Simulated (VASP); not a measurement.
# ScZn (Pm-3m) in VASP: further runs, part 2 of 2

VASP 6.6.1.

## (4) Single point, PBEsol

This run uses another cell than the first one, of 18.01 Å³/atom.

INCAR

```
SYSTEM = ScZn
PREC = Accurate ; ENCUT = 500
EDIFF = 1E-6 ; ISMEAR = 1
SIGMA = 0.1 ; LREAL = .FALSE.
LASPH = .TRUE. ; NELM = 120
ALGO = Normal ; ISIF = 2
LWAVE = .FALSE. ; LCHARG = .FALSE.
GGA = PS ; NBANDS = 18
GGA_COMPAT = .FALSE.
```

KPOINTS

```
Automatic mesh
0
G
  10 10 10
  0 0 0
```

POSCAR

```
ScZn
1.0
    3.3022680115      0.0000000000      0.0000000000
    0.0000000000      3.3022680115      0.0000000000
    0.0000000000      0.0000000000      3.3022680115
Sc Zn
1 1
Direct
    0.0000000000      0.0000000000      0.0000000000
    0.5000000000      0.5000000000      0.5000000000
```

Potentials or basis: VASP PAW PBE potentials, release 64 (Sc_sv, Zn).

The run is started by

```console
$ cat potpaw_PBE.64/Sc_sv/POTCAR potpaw_PBE.64/Zn/POTCAR > POTCAR
$ mpirun -np 1 vasp_std > vasp.out
```

OUTCAR:

```text
SYSTEM = ScZn
   PREC = Accurate
   ENCUT = 500
   EDIFF = 1E-6
   ISMEAR = 1
   LREAL = .FALSE.
   LASPH = .TRUE.
   NELM = 120
   ISIF = 2
   GGA = PS

 ion  position               nearest neighbor table
   1  0.000  0.000  0.000-   2 2.86   2 2.86   2 2.86   2 2.86   2 2.86   2 2.86   2 2.86   2 2.86

   2  0.500  0.500  0.500-   1 2.86   1 2.86   1 2.86   1 2.86   1 2.86   1 2.86   1 2.86   1 2.86

  LATTYP: Found a simple cubic cell.
 ALAT       =     3.3022680115

  Lattice vectors:

 A1 = (   3.3022680115,   0.0000000000,   0.0000000000)
 A2 = (   0.0000000000,   3.3022680115,   0.0000000000)
 A3 = (   0.0000000000,   0.0000000000,   3.3022680115)

Analysis of symmetry for initial positions (statically):
=====================================================================
 Subroutine PRICEL returns:
 Original cell was already a primitive cell.

 Routine SETGRP: Setting up the symmetry group for a
 simple cubic supercell.

 Subroutine GETGRP returns: Found 48 space group operations
 (whereof 48 operations were pure point group operations)
 out of a pool of 48 trial point group operations.

The static configuration has the point symmetry O_h .

[... 158 lines left out ...]
  energy without entropy =       -8.95958799  energy(sigma->0) =       -8.95919825

 E-fermi :   3.7930     XC(G=0): -11.1357

 val. band max:        3.7856585816   @ k =   0.5000   0.3000   0.1000
 cond. band min:       3.7995334768   @ k =   0.1000   0.0000   0.0000
 fundamental gap:      0.0138748953
 Fermi energy:         3.7929678392

 k-point     1 :       0.0000    0.0000    0.0000
  band No.  band energies     occupation
      1     -45.5676      2.00000
      2     -24.1996      2.00000
      3     -24.1996      2.00000
      4     -24.1996      2.00000
      5      -4.0054      2.00000
      6      -3.4306      2.00000
[... 481 lines left out ...]
      5      -3.3321      2.00000
      6      -3.2814      2.00000
[... 10 lines left out ...]
     17      11.0347      0.00000
     18      11.4055      0.00000

 [... further k-points ...]

------------------------ aborting loop because EDIFF is reached ----------------------------------------

  FORCE on cell =-STRESS in cart. coord.  units (eV):
  Direction    XX          YY          ZZ          XY          YZ          ZX
  --------------------------------------------------------------------------------------
  -------------------------------------------------------------------------------------
  Total        0.0338303      0.0338303      0.0338303      0.0000000      0.0000000      0.0000000
  in kB        1.5051496      1.5051496      1.5051496      0.0000000      0.0000000      0.0000000
  external PRESSURE =       1.5051496 kB  Pullay stress =       0.0000000 kB

 VOLUME and BASIS-vectors are now :
 -----------------------------------------------------------------------------
  energy-cutoff  :      500.00
  volume of cell :       36.01
      direct lattice vectors                 reciprocal lattice vectors
     3.302268011  0.000000000  0.000000000     0.302822181  0.000000000  0.000000000
     0.000000000  3.302268011  0.000000000     0.000000000  0.302822181  0.000000000
     0.000000000  0.000000000  3.302268011     0.000000000  0.000000000  0.302822181

 POSITION                                       TOTAL-FORCE (eV/Angst)
 -----------------------------------------------------------------------------------
      0.00000      0.00000      0.00000         0.000000      0.000000      0.000000
      1.65113      1.65113      1.65113         0.000000      0.000000      0.000000
 -----------------------------------------------------------------------------------
    total drift:                                0.000000      0.000000     -0.000000

  FREE ENERGIE OF THE ION-ELECTRON SYSTEM (eV)
  ---------------------------------------------------
  free  energy   TOTEN  =        -8.9590033769 eV

  energy  without entropy=       -8.9595879929  energy(sigma->0) =       -8.95919825
```

OSZICAR:

```text
N       E                     dE             d eps       ncg     rms          rms(c)
DAV:   1     0.148587512237E+03    0.14859E+03   -0.10687E+04  2048   0.154E+03
DAV:   2    -0.456427092417E+01   -0.15315E+03   -0.15115E+03  2040   0.384E+02
DAV:   3    -0.100906703934E+02   -0.55264E+01   -0.54905E+01  2676   0.888E+01
DAV:   4    -0.101721503869E+02   -0.81480E-01   -0.81372E-01  2694   0.979E+00
DAV:   5    -0.101741127406E+02   -0.19624E-02   -0.19623E-02  2638   0.138E+00    0.740E+00
DAV:   6    -0.905107608316E+01    0.11230E+01   -0.28741E+00  2626   0.230E+01    0.236E+00
DAV:   7    -0.897198041044E+01    0.79096E-01   -0.38736E-01  2678   0.562E+00    0.858E-01
DAV:   8    -0.896301876506E+01    0.89616E-02   -0.27115E-02  2658   0.242E+00    0.601E-01
DAV:   9    -0.895908535009E+01    0.39334E-02   -0.40960E-03  2120   0.822E-01    0.729E-02
DAV:  10    -0.895901945526E+01    0.65895E-04   -0.10027E-03  2618   0.344E-01    0.303E-02
DAV:  11    -0.895900413282E+01    0.15322E-04   -0.12127E-04  2638   0.108E-01    0.699E-03
DAV:  12    -0.895900337693E+01    0.75589E-06   -0.32066E-06  2458   0.222E-02
   1 F= -.89590034E+01 E0= -.89591982E+01  d E =0.584616E-03
```

stdout:

```text
POSCAR found type information on POSCAR ScZn
 POSCAR found :  2 types and       2 ions
 scaLAPACK will be used
 -----------------------------------------------------------------------------
|                                                                             |
|                                                                             |
|     You enforced a specific xc type in the INCAR file but a different       |
|     I HOPE YOU KNOW WHAT YOU ARE DOING!                                     |
|                                                                             |
 -----------------------------------------------------------------------------

 LDA part: xc-table for (Slater+PW92), standard interpolation
 POSCAR, INCAR and KPOINTS ok, starting setup
 FFT: planning ... GRIDC
 FFT: planning ... GRID_SOFT
 FFT: planning ... GRID
 WAVECAR not read
 entering main loop
```

Run time: 41 s. Hardware: 1 thread of Intel Xeon 8259CL, shared host; peak memory 0.16 GiB.

What came out:

| Property | Result |
| --- | --- |
| Free energy | -8.9590 eV |
| Pressure | 0.2 GPa |
| Band gap on the k mesh | zero (an odd number of electrons rules out a gap without spin polarisation) |

Levels at points of the mesh, in eV from the Fermi level:
| k point | band 9 | band 10 | band 11 | band 12 | band 13 | band 14 | band 15 | band 16 |
| --- | --- | --- | --- | --- | --- | --- | --- | --- |
| (0.00, 0.00, 0.00) | -6.90 | -6.90 | 0.07 | 0.07 | 3.05 | 3.05 | 3.05 | 5.59 |
| (0.50, 0.00, 0.00) | -6.87 | -4.44 | -3.71 | 0.35 | 1.24 | 1.24 | 3.07 | 4.08 |
| (0.50, 0.50, 0.00) | -6.71 | -3.62 | -0.59 | -0.59 | 0.26 | 2.20 | 2.20 | 3.80 |
| (0.50, 0.50, 0.50) | -6.70 | -1.78 | -1.78 | -1.78 | 0.93 | 3.87 | 3.87 | 5.20 |

Caveat: the PAW data sets were made with another functional, which shifts forces and pressure a little.

## (5) The runs side by side

```tsv
level	potentials or basis	cell	gap on the mesh (eV)	pressure (GPa)
LDA	VASP PAW LDA potentials, release 64 (Sc_sv, Zn)	a = 3.258 Å, 2 atoms	none	0.3
PBEsol+D3(BJ)	VASP PAW PBE potentials, release 64 (Sc_sv, Zn)	a = 3.253 Å, 2 atoms	none	0.2
PBEsol	VASP PAW PBE potentials, release 64 (Sc_sv, Zn)	a = 3.302 Å, 2 atoms	none	0.2
```

Alike in all rows: task single point; no spin polarisation; k mesh 10 × 10 × 10; cutoff (eV) 500; smearing methfessel-paxton 0.1 eV.

Caveats: the PAW data sets were made with another functional, which shifts forces and pressure a little (at least some runs).

Absolute energies hang on the potentials; compare differences alone.
